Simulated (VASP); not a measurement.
# MoHS2 in VASP: further runs

The runs below take MoHS2 through single point, relaxation of the atoms, with PBE+D3(BJ).

All numbers are computed with VASP 6.6.1; they aren't measurements. Logs are shortened: lines on timing, memory, paths and dates and some standing lists are left out, and cuts for length are marked.

### 1 The cell of the first run

The cell holds a slab with vacuum, 4 atoms: a = 3.135 Å, b = 3.135 Å, c = 18.719 Å, α = 90.00°, β = 90.00°, γ = 120.00°.

### 2 Single point, PBE+D3(BJ), collinear spin, ferromagnetic start

File INCAR:

```
SYSTEM = MoHS2
ALGO = Normal
DIPOL = 0.5 0.5 0.311
EDIFF = 1E-6
ENCUT = 400
GGA = PE
GGA_COMPAT = .FALSE.
IDIPOL = 3
ISIF = 2
ISMEAR = 0
ISPIN = 2
IVDW = 12
LASPH = .TRUE.
LCHARG = .TRUE.
LDIPOL = .TRUE.
LELF = .TRUE.
LMAXMIX = 4
LORBIT = 11
LREAL = .FALSE.
LVACPOTAV = .TRUE.
LVHAR = .TRUE.
LWAVE = .FALSE.
MAGMOM = 0 0 0 1
NBANDS = 26
NELM = 200
NELMDL = -8
PREC = Accurate
SIGMA = 0.1
```

File KPOINTS:

```
k-points
0
G
  9 9 1
  0 0 0
```

File POSCAR:

```
MoHS2
1.0
    3.1346592530      0.0000000000      0.0000000000
   -1.5673296265      2.7146945453      0.0000000000
    0.0000000000      0.0000000000     18.7187883246
S Mo H
2 1 1
Direct
    0.0000000000      0.0000000000      0.2136890450
    0.3333333333      0.6666666667      0.3957704441
    0.6666666667      0.3333333333      0.2996665203
    1.0000000000      1.0000000000      0.3342703778
```

Potentials or basis: VASP PAW PBE potentials, release 64 (S, Mo_sv, H).

The run is started by

```console
cat potpaw_PBE.64/S/POTCAR potpaw_PBE.64/Mo_sv/POTCAR potpaw_PBE.64/H/POTCAR > POTCAR
mpirun -np 1 vasp_std > vasp.out
```

OUTCAR:

```text
SYSTEM = MoHS2
   EDIFF = 1E-6
   ENCUT = 400
   GGA = PE
   ISIF = 2
   ISMEAR = 0
   ISPIN = 2
   IVDW = 12
   LASPH = .TRUE.
   LORBIT = 11
   LREAL = .FALSE.
   NELM = 200
   NELMDL = -8
   PREC = Accurate
 IVDW          = 12

 ion  position               nearest neighbor table
   1  0.000  0.000  0.214-   3 2.42   3 2.42   3 2.42
   2  0.333  0.667  0.396-   3 2.55   3 2.55   3 2.55
   3  0.667  0.333  0.300-   4 1.92   4 1.92   4 1.92   1 2.42   1 2.42   1 2.42   2 2.55   2 2.55
                             2 2.55
   4  0.000  0.000  0.334-   3 1.92   3 1.92   3 1.92

  LATTYP: Found a hexagonal cell.
 ALAT       =     3.1346592530
 C/A-ratio  =     5.9715544223

  Lattice vectors:

 A1 = (   3.1346592530,   0.0000000000,   0.0000000000)
 A2 = (  -1.5673296265,   2.7146945453,   0.0000000000)
 A3 = (   0.0000000000,   0.0000000000,  18.7187883246)

Analysis of symmetry for initial positions (statically):
=====================================================================
 Subroutine PRICEL returns:
 Original cell was already a primitive cell.

 Routine SETGRP: Setting up the symmetry group for a
 hexagonal supercell.

 Subroutine GETGRP returns: Found  6 space group operations
 (whereof  6 operations were pure point group operations)
 out of a pool of 24 trial point group operations.

The static configuration has the point symmetry C_3v.

Analysis of symmetry for dynamics (positions and initial velocities):
=====================================================================
 Subroutine PRICEL returns:
 Original cell was already a primitive cell.

 Routine SETGRP: Setting up the symmetry group for a
 hexagonal supercell.

 Subroutine GETGRP returns: Found  6 space group operations
 (whereof  6 operations were pure point group operations)
 out of a pool of 24 trial point group operations.

The dynamic configuration has the point symmetry C_3v.

Analysis of structural, dynamic, and magnetic symmetry:
=====================================================================
 Subroutine PRICEL returns:
 Original cell was already a primitive cell.

 Routine SETGRP: Setting up the symmetry group for a
 hexagonal supercell.

 Subroutine GETGRP returns: Found  6 space group operations
 (whereof  6 operations were pure point group operations)
 out of a pool of 24 trial point group operations.

The overall configuration has the point symmetry C_3v.

 Subroutine INISYM returns: Found  6 space group operations
 (whereof  6 operations are pure point group operations),
 and found     1 'primitive' translations

----------------------------------------------------------------------------------------

                                     Primitive cell

  volume of cell :     159.2902

  direct lattice vectors                    reciprocal lattice vectors
     3.134659253  0.000000000  0.000000000     0.319013940  0.184182784  0.000000000
    -1.567329627  2.714694545  0.000000000     0.000000000  0.368365569  0.000000000
     0.000000000  0.000000000 18.718788325     0.000000000  0.000000000  0.053422261

  length of vectors
     3.134659253  3.134659253 18.718788325     0.368365569  0.368365569  0.053422261

  position of ions in fractional coordinates (direct lattice)
     0.000000000  0.000000000  0.213689045
     0.333333333  0.666666667  0.395770444
     0.666666667  0.333333333  0.299666520
     0.000000000  0.000000000  0.334270378

  ion indices of the primitive-cell ions
   primitive index   ion index
                 1           1
                 2           2
                 3           3
                 4           4

----------------------------------------------------------------------------------------

 KPOINTS: k-points

Automatic generation of k-mesh.
 Grid dimensions read from file:
 generate k-points for:    9    9    1

 Generating k-lattice:

  Cartesian coordinates                     Fractional coordinates (reciprocal lattice)
     0.035445993  0.020464754  0.000000000     0.111111111  0.000000000  0.000000000
     0.000000000  0.040929508  0.000000000     0.000000000  0.111111111  0.000000000
     0.000000000  0.000000000  0.053422261     0.000000000  0.000000000  1.000000000

  Length of vectors
     0.040929508  0.040929508  0.053422261

  Shift w.r.t. Gamma in fractional coordinates (k-lattice)
     0.000000000  0.000000000  0.000000000

 Subroutine IBZKPT returns following result:
 ===========================================

 Found     12 irreducible k-points:

 Following reciprocal coordinates:
            Coordinates               Weight
  0.000000  0.000000  0.000000      1.000000
  0.111111  0.000000  0.000000      6.000000
  0.222222 -0.000000  0.000000      6.000000
  0.333333 -0.000000  0.000000      6.000000
  0.444444 -0.000000  0.000000      6.000000
  0.111111  0.111111  0.000000      6.000000
  0.222222  0.111111  0.000000     12.000000
  0.333333  0.111111  0.000000     12.000000
  0.444444  0.111111  0.000000      6.000000
  0.222222  0.222222  0.000000      6.000000
  0.333333  0.222222  0.000000     12.000000
  0.333333  0.333333  0.000000      2.000000
   k-points           NKPTS =     12   k-points in BZ     NKDIM =     12   number of bands    NBANDS=     26
   number of dos      NEDOS =    301   number of ions     NIONS =      4
   total plane-waves  NPLWV =  50400
   dimension x,y,z NGX =    20 NGY =   20 NGZ =  126
   dimension x,y,z NGXF=    40 NGYF=   40 NGZF=  252
   ions per type =               2   1   1
   NGX,Y,Z   is equivalent  to a cutoff of  10.61, 10.61, 11.19 a.u.
   NGXF,Y,Z  is equivalent  to a cutoff of  21.21, 21.21, 22.38 a.u.
 SYSTEM =  MoHS2
   PREC   = accura    normal or accurate (medium, high low for compatibility)
   ISTART =      0    job   : 0-new  1-cont  2-samecut
   ICHARG =      2    charge: 1-file 2-atom 10-const
   ISPIN  =      2    spin polarized calculation?
   LNONCOLLINEAR =      F non collinear calculations
   LSORBIT =      F    spin-orbit coupling
   LASPH  =      T    aspherical Exc in radial PAW
   ENCUT  =  400.0 eV  29.40 Ry    5.42 a.u.   5.11  5.11 30.53*2*pi/ulx,y,z
   NELM   =    200;   NELMIN=  2; NELMDL= -8     # of ELM steps
   EDIFF  = 0.1E-05   stopping-criterion for ELM
   LREAL  =      F    real-space projection
[... 7 lines left out ...]
   TEBEG  =    0.0;   TEEND  =   0.0 temperature during run
   PSTRESS=    0.0 pullay stress
   NELECT =      27.0000    total number of electrons
   NUPDOWN=      -1.0000    fix difference up-down
   EMIN   =  10.00;   EMAX   =-10.00  energy-range for DOS
   EFERMI =   0.00;   METHOD = LEGACY
   ISMEAR =     0;   SIGMA  =   0.10  broadening in eV -4-tet -1-fermi 0-gaus
   EFERMI_NEDOS =   21; number of points for ismear=-14 and -15
   IALGO  =     38    algorithm
   IMIX   =      4    mixing-type and parameters
     AMIX     =   0.40;   BMIX     =  1.00
     AMIX_MAG =   1.60;   BMIX_MAG =  1.00
  volume/ion in A,a.u.               =      39.82       268.74
  Fermi-wavevector in a.u.,A,eV,Ry     =   0.906010  1.712111 11.168402  0.820854
  Thomas-Fermi vector in A             =   2.029647
   LORBIT       =     11    0 simple, 1 ext, 2 COOP (PROOUT), +10 PAW based schemes
   GGA     = PE    functional components
   LHFCALC =     F    Hartree Fock is set to
   AEXX    =    0.0000 exact exchange contribution
   IVDW    =    12    specifies the selected vdW correction
   LEPSILON=     F    determine dielectric tensor
   LRPA    =     F    only Hartree local field effects (RPA)
 spin polarized calculation
 Gauss-broadening in eV      SIGMA  =   0.10
  energy-cutoff  :      400.00
  volume of cell :      159.29
 maximum number of plane-waves:      2921
   NGX = 11   NGY = 11   NGZ = 61

 dipolmoment           0.000000      0.000000      0.016663 electrons x Angstroem

 number of electron      26.9999998 magnetization      -0.0004363

 number of electron      26.9999998 magnetization       0.0001582

 dipolmoment           0.000000      0.000000     -0.012056 electrons x Angstroem

 Free energy of the ion-electron system (eV)
  ---------------------------------------------------
  ext. energy  EPLUGINS =         0.00000000
  ---------------------------------------------------
  free energy    TOTEN  =       -22.87144358 eV

  energy without entropy =      -22.84870846  energy(sigma->0) =      -22.86007602

 E-fermi :  -0.7752     XC(G=0):  -4.3197

 val. band max:       -1.0044964080   @ k =   0.1111   0.0000   0.0000
 cond. band min:      -0.7464366593   @ k =   0.3333   0.2222   0.0000
 fundamental gap:      0.2580597487
 Fermi energy:        -0.7752211936

 spin component 1

 k-point     1 :       0.0000    0.0000    0.0000
  band No.  band energies     occupation
      1     -62.5794      1.00000
      2     -36.6951      1.00000
      3     -36.5201      1.00000
      4     -36.5201      1.00000
      5     -16.0369      1.00000
      6     -14.7305      1.00000
[... 325 lines left out ...]
     24       9.9085      0.00000
     25      10.3918      0.00000
 Fermi energy:        -0.7752211936

 spin component 2

 k-point     1 :       0.0000    0.0000    0.0000
  band No.  band energies     occupation
      1     -62.5793      1.00000
      2     -36.6950      1.00000
      3     -36.5200      1.00000
      4     -36.5200      1.00000
      5     -16.0369      1.00000
      6     -14.7305      1.00000
[... 325 lines left out ...]
     24       9.9061      0.00000
     25      10.3944      0.00000
 [bands above 25 left out]

------------------------ aborting loop because EDIFF is reached ----------------------------------------

 Edisp (eV)   -1.08841

 E8    (eV) :    -0.4522

  FORCE on cell =-STRESS in cart. coord.  units (eV):
  Direction    XX          YY          ZZ          XY          YZ          ZX
  --------------------------------------------------------------------------------------
  -------------------------------------------------------------------------------------
  Total       0.35268     0.35268     1.67756     0.00000     0.00000     0.00000
  in kB       3.54735     3.54735    16.87327     0.00000     0.00000     0.00000
  external pressure =        7.99 kB  Pullay stress =        0.00 kB

 VOLUME and BASIS-vectors are now :
 -----------------------------------------------------------------------------
  energy-cutoff  :      400.00
  volume of cell :      159.29
      direct lattice vectors                 reciprocal lattice vectors
     3.134659253  0.000000000  0.000000000     0.319013940  0.184182784  0.000000000
    -1.567329627  2.714694545  0.000000000     0.000000000  0.368365569  0.000000000
     0.000000000  0.000000000 18.718788325     0.000000000  0.000000000  0.053422261

 POSITION                                       TOTAL-FORCE (eV/Angst)
 -----------------------------------------------------------------------------------
      0.00000      0.00000      4.00000         0.000000      0.000000     -1.151781
     -0.00000      1.80980      7.40834        -0.000000     -0.000000      0.004620
      1.56733      0.90490      5.60939        -0.000000      0.000000      1.150284
      0.00000      0.00000      6.25714         0.000000      0.000000     -0.003123
 -----------------------------------------------------------------------------------
    total drift:                               -0.000001      0.000000     -0.000045

  FREE ENERGIE OF THE ION-ELECTRON SYSTEM (eV)
  ---------------------------------------------------
  free  energy   TOTEN  =       -23.9598517328 eV

  energy  without entropy=      -23.9371166193  energy(sigma->0) =      -23.94848418

 vacuum level on the upper side and lower side of the slab         4.345         4.602

 total charge

# of ion       s       p       d       tot
------------------------------------------
    1        1.371   2.324   0.000   3.695
    2        1.385   2.255   0.000   3.640
    3        2.276   6.211   3.983  12.470
    4        0.500   0.036   0.000   0.535
--------------------------------------------------
tot          5.531  10.826   3.983  20.340

 magnetization (x)

# of ion       s       p       d       tot
------------------------------------------
    1        0.000   0.000   0.000   0.000
    2        0.000   0.000   0.000   0.000
    3        0.000   0.000   0.000   0.000
    4        0.000   0.000   0.000   0.000
--------------------------------------------------
tot          0.000   0.000   0.000   0.000
```

Run time: 74 s. Hardware: 1 thread of Intel Xeon 6975P-C (Granite Rapids), shared host; peak memory 0.29 GiB.

Results:

| Property | Result |
| --- | --- |
| Free energy | -23.9599 eV |
| Largest force | 1.152 eV/Å |
| Net moment | 0.00 μB per cell |
| Valence electrons inside the program's atomic spheres | S 3.69, 3.64; Mo 12.47; H 0.54 |
| Dispersion energy per atom | -0.272 eV |

Forces on the atoms (eV/Å):
```
S    0.000  0.000 -1.152
S    0.000  0.000  0.005
Mo   0.000  0.000  1.150
H    0.000  0.000 -0.003
```

### 3 Relaxation of the atoms, PBE+D3(BJ), collinear spin, ferromagnetic start

File INCAR:

```
PREC = Accurate
ENCUT = 450
EDIFF = 1E-7
ISMEAR = 0
SIGMA = 0.1
LREAL = F
LASPH = T
NELM = 200
ALGO = Normal
ISIF = 2
LWAVE = F
LCHARG = F
ISPIN = 2
MAGMOM = 0 0 0 1
LORBIT = 11
LMAXMIX = 4
LDIPOL = T
IDIPOL = 3
DIPOL = 0.5 0.5 0.339
GGA = PE
IVDW = 12
IBRION = 2
NSW = 50
EDIFFG = -0.025
GGA_COMPAT = F
NELMIN = 4
NELMDL = -8
```

File KPOINTS:

```
Automatic mesh
0
Gamma
  9 9 1
```

File POSCAR:

```
MoHS2
1.0
    3.1346592530      0.0000000000      0.0000000000
   -1.5673296265      2.7146945453      0.0000000000
    0.0000000000      0.0000000000     18.7187883246
S Mo H
2 1 1
Selective dynamics
Direct
    0.0000000000      0.0000000000      0.2136890450  F F F
    0.3333333333      0.6666666667      0.3856439957  T T T
    0.6666666667      0.3333333333      0.2996665203  F F F
    0.3333333333      0.6666666667      0.4582982710  F F T
```

Potentials or basis: VASP PAW PBE potentials, release 64 (S, Mo_sv, H).

The run is started by

```console
cat potpaw_PBE.64/S/POTCAR potpaw_PBE.64/Mo_sv/POTCAR potpaw_PBE.64/H/POTCAR > POTCAR
mpirun -np 1 vasp_std > vasp.out
```

Wall time 5.1 min (1 thread of Intel Xeon 6975P-C, shared host); peak memory 0.36 GiB.

Results (log left out):

* Free energy: -24.2960 eV
* Energy gained by relaxing: 1.5 meV/atom
* Ionic steps: 3
* Net moment: 0.00 μB per cell
* Valence electrons inside the program's atomic spheres: S 3.69, 3.78; Mo 12.46; H 0.57
* Dispersion energy per atom: -0.263 eV

The path:
```csv
step,energy change (eV),largest force on free atoms (eV/Å),pressure (GPa)
1,0.0000,0.5593,1.29
2,-0.0009,0.4653,1.24
3,-0.0061,0.0082,1.25
```

Final structure:
```cif
data_structure
_symmetry_space_group_name_H-M 'P 1'
_symmetry_Int_Tables_number 1
_cell_length_a 3.1347
_cell_length_b 3.1347
_cell_length_c 18.7188
_cell_angle_alpha 90.000
_cell_angle_beta 90.000
_cell_angle_gamma 120.000
_cell_volume 159.29
loop_
_atom_site_label
_atom_site_type_symbol
_atom_site_fract_x
_atom_site_fract_y
_atom_site_fract_z
_atom_site_occupancy
S1 S 0.00000 0.00000 0.21369 1
S2 S 0.33333 0.66667 0.38491 1
Mo1 Mo 0.66667 0.33333 0.29967 1
H1 H 0.33333 0.66667 0.45888 1
```

Levels at points of the mesh, in eV from the Fermi level:
Spin up:
| k point | band 10 | band 11 | band 12 | band 13 | band 14 | band 15 | band 16 | band 17 |
| --- | --- | --- | --- | --- | --- | --- | --- | --- |
| (0.00, 0.00, 0.00) | -3.94 | -1.84 | -0.96 | -0.96 | -0.48 | -0.48 | 1.07 | 2.91 |
Spin down:
```
           k point  band 9  band 10  band 11  band 12  band 13  band 14  band 15  band 16  band 17  band 18
(0.00, 0.00, 0.00)   -3.94    -3.94    -1.84    -0.96    -0.96    -0.48    -0.48     1.07     2.91     2.91
```
